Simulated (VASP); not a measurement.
# TlSn (P4/mmm) in VASP: single point with r2SCAN

Aim: the single point of TlSn with r2SCAN.

Program: VASP 6.6.1. These are calculated values, not measurements. Logs are shortened: lines on timing, memory, paths and dates and some standing lists are left out, and cuts for length are marked.

**1. The cell of the first run**

Symmetry: P4/mmm, No. 123, tetragonal system. The conventional cell has a = 3.635 Å, b = 3.635 Å, c = 4.399 Å, α = 90.00°, β = 90.00°, γ = 90.00°. Within 4.4 Å of Tl (site symmetry 4/mmm) lie 8 Sn at 3.38 Å and 6 Tl at 3.63 to 4.40 Å. Within 4.4 Å of Sn (site symmetry 4/mmm) lie 8 Tl at 3.38 Å and 6 Sn at 3.63 to 4.40 Å.

**2. Single point, r2SCAN**

POSCAR

```
TlSn
1.0
    5.1405930000      0.0000000000      0.0000000000
    0.0000000000      5.1405930000      0.0000000000
    0.0000000000      0.0000000000      4.3994710000
Tl Sn
2 2
Direct
    0.5000000000      0.5000000000      0.0000000000
    0.0000000000      0.0000000000      0.0000000000
    0.0000000000      0.5000000000      0.5000000000
    0.5000000000      0.0000000000      0.5000000000
```

INCAR.step1

```
SYSTEM = TlSn
  ALGO = Normal
  EDIFF = 1E-5
  ENCUT = 550
  GGA = PE
  GGA_COMPAT = .False.
  ISMEAR = -1
  LASPH = .True.
  LCHARG = .False.
  LREAL = .False.
  LWAVE = .True.
  NBANDS = 35
  NELM = 120
  PREC = Accurate
  SIGMA = 0.0658
```

INCAR.step2

```
SYSTEM = TlSn
  ALGO = Normal
  EDIFF = 1E-6
  ENCUT = 550
  GGA_COMPAT = .False.
  ISIF = 2
  ISMEAR = -1
  ISTART = 1
  LASPH = .True.
  LCHARG = .True.
  LELF = .True.
  LMIXTAU = .True.
  LREAL = .False.
  LVHAR = .True.
  LWAVE = .False.
  METAGGA = R2SCAN
  NBANDS = 35
  NELM = 120
  PREC = Accurate
  SIGMA = 0.0658
```

KPOINTS

```
k-points
0
Gamma
  4 4 4
  0 0 0
```

Potentials or basis: VASP PAW PBE potentials, release 64 (Tl_d, Sn_d).

Command:

```console
cat potpaw_PBE.64/Tl_d/POTCAR potpaw_PBE.64/Sn_d/POTCAR > POTCAR
cp INCAR.step1 INCAR
mpirun -np 1 vasp_std > vasp.out
cp INCAR.step2 INCAR
mpirun -np 1 vasp_std > vasp.out
```

OUTCAR:

```text
SYSTEM = TlSn
   EDIFF = 1E-6
   ENCUT = 550
   ISIF = 2
   ISMEAR = -1
   ISTART = 1
   LASPH = .True.
   LREAL = .False.
   METAGGA = R2SCAN
   NELM = 120
   PREC = Accurate

 ion  position               nearest neighbor table
   1  0.500  0.500  0.000-   3 3.38   4 3.38   3 3.38   4 3.38   4 3.38   4 3.38   3 3.38   3 3.38
                             2 3.63   2 3.63   2 3.63   2 3.63
   2  0.000  0.000  0.000-   3 3.38   4 3.38   3 3.38   4 3.38   3 3.38   3 3.38   4 3.38   4 3.38
                             1 3.63   1 3.63   1 3.63   1 3.63
   3  0.000  0.500  0.500-   1 3.38   2 3.38   1 3.38   2 3.38   2 3.38   2 3.38   1 3.38   1 3.38
                             4 3.63   4 3.63   4 3.63   4 3.63
   4  0.500  0.000  0.500-   1 3.38   2 3.38   1 3.38   2 3.38   1 3.38   1 3.38   2 3.38   2 3.38
                             3 3.63   3 3.63   3 3.63   3 3.63

  LATTYP: Found a simple tetragonal cell.
 ALAT       =     5.1405930000
 C/A-ratio  =     0.8558294734

  Lattice vectors:

 A1 = (   5.1405930000,   0.0000000000,   0.0000000000)
 A2 = (   0.0000000000,   5.1405930000,   0.0000000000)
 A3 = (   0.0000000000,   0.0000000000,   4.3994710000)

Analysis of symmetry for initial positions (statically):
=====================================================================
 Subroutine PRICEL returns following result:

  LATTYP: Found a simple tetragonal cell.
 ALAT       =     3.6349481696
 C/A-ratio  =     1.2103256483

  Lattice vectors:

 A1 = (   2.5702965000,  -2.5702965000,   0.0000000000)
 A2 = (   2.5702965000,   2.5702965000,   0.0000000000)
 A3 = (   0.0000000000,   0.0000000000,   4.3994710000)

   2 primitive cells build up your supercell.

 Routine SETGRP: Setting up the symmetry group for a
 simple tetragonal supercell.

 Subroutine GETGRP returns: Found 16 space group operations
 (whereof 16 operations were pure point group operations)
 out of a pool of 16 trial point group operations.

The static configuration has the point symmetry D_4h.

Analysis of symmetry for dynamics (positions and initial velocities):
=====================================================================
 Subroutine PRICEL returns following result:

  LATTYP: Found a simple tetragonal cell.
 ALAT       =     3.6349481696
 C/A-ratio  =     1.2103256483

  Lattice vectors:

 A1 = (   2.5702965000,  -2.5702965000,   0.0000000000)
 A2 = (   2.5702965000,   2.5702965000,   0.0000000000)
 A3 = (   0.0000000000,   0.0000000000,   4.3994710000)

   2 primitive cells build up your supercell.

 Routine SETGRP: Setting up the symmetry group for a
 simple tetragonal supercell.

 Subroutine GETGRP returns: Found 16 space group operations
 (whereof 16 operations were pure point group operations)
 out of a pool of 16 trial point group operations.

The dynamic configuration has the point symmetry D_4h.

 Subroutine INISYM returns: Found 16 space group operations
 (whereof 16 operations are pure point group operations),
 and found     2 'primitive' translations

----------------------------------------------------------------------------------------

                                     Primitive cell

  volume of cell :      58.1295

  direct lattice vectors                    reciprocal lattice vectors
     2.570296500 -2.570296500  0.000000000     0.194530086 -0.194530086  0.000000000
     2.570296500  2.570296500  0.000000000     0.194530086  0.194530086  0.000000000
     0.000000000  0.000000000  4.399471000     0.000000000  0.000000000  0.227300055

  length of vectors
     3.634948170  3.634948170  4.399471000     0.275107086  0.275107086  0.227300055

  position of ions in fractional coordinates (direct lattice)
     0.000000000  1.000000000  0.000000000
     0.500000000  0.500000000  0.500000000

  ion indices of the primitive-cell ions
   primitive index   ion index
                 1           1
                 2           3

----------------------------------------------------------------------------------------

 KPOINTS: k-points

Automatic generation of k-mesh.
 Grid dimensions read from file:
 generate k-points for:    4    4    4

 Generating k-lattice:

  Cartesian coordinates                     Fractional coordinates (reciprocal lattice)
     0.048632522  0.000000000  0.000000000     0.250000000  0.000000000  0.000000000
     0.000000000  0.048632522  0.000000000     0.000000000  0.250000000  0.000000000
     0.000000000  0.000000000  0.056825014     0.000000000  0.000000000  0.250000000

  Length of vectors
     0.048632522  0.048632522  0.056825014

  Shift w.r.t. Gamma in fractional coordinates (k-lattice)
     0.000000000  0.000000000  0.000000000

 Subroutine IBZKPT returns following result:
 ===========================================

 Found     18 irreducible k-points:

 Following reciprocal coordinates:
            Coordinates               Weight
  0.000000  0.000000  0.000000      1.000000
  0.250000  0.000000  0.000000      4.000000
  0.500000  0.000000  0.000000      2.000000
  0.250000  0.250000  0.000000      4.000000
  0.500000  0.250000  0.000000      4.000000
  0.500000  0.500000  0.000000      1.000000
[... 10 lines left out ...]
  0.500000  0.250000  0.500000      4.000000
  0.500000  0.500000  0.500000      1.000000
   k-points           NKPTS =     18   k-points in BZ     NKDIM =     18   number of bands    NBANDS=     35
   number of dos      NEDOS =    301   number of ions     NIONS =      4
   total plane-waves  NPLWV =  57600
   dimension x,y,z NGX =    40 NGY =   40 NGZ =   36
   dimension x,y,z NGXF=    80 NGYF=   80 NGZF=   72
   ions per type =               2   2
   NGX,Y,Z   is equivalent  to a cutoff of  12.94, 12.94, 13.60 a.u.
   NGXF,Y,Z  is equivalent  to a cutoff of  25.87, 25.87, 27.21 a.u.
 SYSTEM =  TlSn
   PREC   = accura    normal or accurate (medium, high low for compatibility)
   ISTART =      1    job   : 0-new  1-cont  2-samecut
   ICHARG =      0    charge: 1-file 2-atom 10-const
   ISPIN  =      1    spin polarized calculation?
   LNONCOLLINEAR =      F non collinear calculations
   LSORBIT =      F    spin-orbit coupling
   LASPH  =      T    aspherical Exc in radial PAW
   ENCUT  =  550.0 eV  40.42 Ry    6.36 a.u.   9.83  9.83  8.41*2*pi/ulx,y,z
   NELM   =    120;   NELMIN=  2; NELMDL=  0     # of ELM steps
   EDIFF  = 0.1E-05   stopping-criterion for ELM
   LREAL  =      F    real-space projection
   EDIFFG = 0.1E-04   stopping-criterion for IOM
   NSW    =      0    number of steps for IOM
   IBRION =     -1    ionic relax: 0-MD 1-quasi-New 2-CG
   NFREE  =      0    steps in history (QN), initial steepest desc. (CG)
   ISIF   =      2    stress and relaxation
   ISYM   =      2    0-nonsym 1-usesym 2-fastsym
   POTIM  = 0.5000    time-step for ionic-motion
   TEBEG  =    0.0;   TEEND  =   0.0 temperature during run
   PSTRESS=    0.0 pullay stress
   NELECT =      54.0000    total number of electrons
   NUPDOWN=      -1.0000    fix difference up-down
   EMIN   =  10.00;   EMAX   =-10.00  energy-range for DOS
   EFERMI =   0.00;   METHOD = LEGACY
   ISMEAR =    -1;   SIGMA  =   0.07  broadening in eV -4-tet -1-fermi 0-gaus
   EFERMI_NEDOS =   21; number of points for ismear=-14 and -15
   IALGO  =     38    algorithm
   IMIX   =      4    mixing-type and parameters
     AMIX     =   0.40;   BMIX     =  1.00
     AMIX_MAG =   1.60;   BMIX_MAG =  1.00
  volume/ion in A,a.u.               =      29.06       196.14
  Fermi-wavevector in a.u.,A,eV,Ry     =   1.267838  2.395867 21.870186  1.607413
  Thomas-Fermi vector in A             =   2.400965
   LORBIT       =      0    0 simple, 1 ext, 2 COOP (PROOUT), +10 PAW based schemes
   METAGGA = R2SCAN    functional components
   LHFCALC =     F    Hartree Fock is set to
   AEXX    =    0.0000 exact exchange contribution
   IVDW    =     0    specifies the selected vdW correction
   LEPSILON=     F    determine dielectric tensor
   LRPA    =     F    only Hartree local field effects (RPA)
 non-spin polarized calculation
  energy-cutoff  :      550.00
  volume of cell :      116.26
 maximum number of plane-waves:      3418
 NGX is ok and might be reduce to    40
   NGX = 19   NGY = 19   NGZ = 17

 number of electron      53.9999976 magnetization

 Free energy of the ion-electron system (eV)
  ---------------------------------------------------
  ext. energy  EPLUGINS =         0.00000000
  ---------------------------------------------------
  free energy    TOTEN  =      -155.05991119 eV

  energy without entropy =     -155.02163398  energy(sigma->0) =     -155.04077258

 E-fermi :   6.6965     XC(G=0): -10.8209

 val. band max:        6.5326398566   @ k =   0.2500   0.0000   0.2500
 cond. band min:       6.7668912064   @ k =   0.0000   0.0000   0.5000
 fundamental gap:      0.2342513498
 Fermi energy:         6.6964578514

 k-point     1 :       0.0000    0.0000    0.0000
  band No.  band energies     occupation
      1     -15.4418      2.00000
      2     -15.4160      2.00000
      3     -15.4004      2.00000
      4     -15.3964      2.00000
      5     -15.3964      2.00000
      6     -15.3725      2.00000
[... 27 lines left out ...]
     34      12.3920      0.00000
     35      13.1191      0.00000

 k-point     2 :       0.2500    0.0000    0.0000
  band No.  band energies     occupation
      1     -15.4249      2.00000
      2     -15.4075      2.00000
      3     -15.3938      2.00000
      4     -15.3929      2.00000
      5     -15.3924      2.00000
      6     -15.3760      2.00000
[... 27 lines left out ...]
     34      13.7405      0.00000
     35      14.3311      0.00000

 k-point     3 :       0.5000    0.0000    0.0000
  band No.  band energies     occupation
      1     -15.3883      2.00000
      2     -15.3883      2.00000
      3     -15.3844      2.00000
      4     -15.3844      2.00000
      5     -15.3834      2.00000
      6     -15.3834      2.00000
[... 27 lines left out ...]
     34      12.2886      0.00000
     35      13.1836      0.00000

 k-point     4 :       0.2500    0.2500    0.0000
  band No.  band energies     occupation
      1     -15.4210      2.00000
      2     -15.4011      2.00000
      3     -15.3969      2.00000
      4     -15.3850      2.00000
      5     -15.3828      2.00000
      6     -15.3811      2.00000
[... 27 lines left out ...]
     34      12.2425      0.00000
     35      12.7882      0.00000

 k-point     5 :       0.5000    0.2500    0.0000
  band No.  band energies     occupation
      1     -15.4037      2.00000
      2     -15.4037      2.00000
      3     -15.3936      2.00000
      4     -15.3936      2.00000
      5     -15.3872      2.00000
      6     -15.3872      2.00000
[... 410 lines left out ...]
 k-point    16 :       0.2500    0.2500    0.5000
  band No.  band energies     occupation
      1     -15.4190      2.00000
      2     -15.4013      2.00000
      3     -15.4003      2.00000
      4     -15.3893      2.00000
      5     -15.3856      2.00000
      6     -15.3754      2.00000
[... 27 lines left out ...]
     34      12.6965      0.00000
     35      13.1748      0.00000

 k-point    17 :       0.5000    0.2500    0.5000
  band No.  band energies     occupation
      1     -15.3998      2.00000
      2     -15.3998      2.00000
      3     -15.3991      2.00000
      4     -15.3991      2.00000
      5     -15.3874      2.00000
      6     -15.3874      2.00000
[... 27 lines left out ...]
     34      13.4469      0.00000
     35      13.9732      0.00000

 k-point    18 :       0.5000    0.5000    0.5000
  band No.  band energies     occupation
      1     -15.4090      2.00000
      2     -15.4090      2.00000
      3     -15.4043      2.00000
      4     -15.4043      2.00000
      5     -15.3870      2.00000
      6     -15.3870      2.00000
[... 27 lines left out ...]
     34      14.1912      0.00000
     35      14.4862      0.00000

------------------------ aborting loop because EDIFF is reached ----------------------------------------

  FORCE on cell =-STRESS in cart. coord.  units (eV):
  Direction    XX          YY          ZZ          XY          YZ          ZX
  --------------------------------------------------------------------------------------
  -------------------------------------------------------------------------------------
  Total        0.7720908      0.7720908     -1.5494862      0.0000000      0.0000000     -0.0000000
  in kB       10.6402560     10.6402560    -21.3536145      0.0000000      0.0000000     -0.0000000
  external PRESSURE =      -0.0243675 kB  Pullay stress =       0.0000000 kB

 VOLUME and BASIS-vectors are now :
 -----------------------------------------------------------------------------
  energy-cutoff  :      550.00
  volume of cell :      116.26
      direct lattice vectors                 reciprocal lattice vectors
     5.140593000  0.000000000  0.000000000     0.194530086  0.000000000  0.000000000
     0.000000000  5.140593000  0.000000000     0.000000000  0.194530086  0.000000000
     0.000000000  0.000000000  4.399471000     0.000000000  0.000000000  0.227300055

 POSITION                                       TOTAL-FORCE (eV/Angst)
 -----------------------------------------------------------------------------------
      2.57030      2.57030      0.00000         0.000000      0.000000      0.000000
      0.00000      0.00000      0.00000         0.000000      0.000000     -0.000000
      0.00000      2.57030      2.19974         0.000000     -0.000000     -0.000000
      2.57030      0.00000      2.19974        -0.000000      0.000000     -0.000000
 -----------------------------------------------------------------------------------
    total drift:                               -0.000000     -0.000000     -0.000000

  FREE ENERGIE OF THE ION-ELECTRON SYSTEM (eV)
  ---------------------------------------------------
  free  energy   TOTEN  =      -155.0599111880 eV

  energy  without entropy=     -155.0216339791  energy(sigma->0) =     -155.04077258
```

It took 3.3 min on 1 thread of Intel Xeon (Emerald Rapids), shared host; peak memory 0.28 GiB.

Results:

```
Free energy            : -155.0599 eV
Pressure               : 0.0 GPa
Band gap on the k mesh : zero (bands 27 and 28 overlap by 5.06 eV)
```

Caveat: the PAW data sets were made with another functional, which shifts forces and pressure a little; spin-orbit coupling is left out, which moves the levels of the heavy elements.

The gap in the log of VASP goes by the Fermi energy; the results here count the filled bands.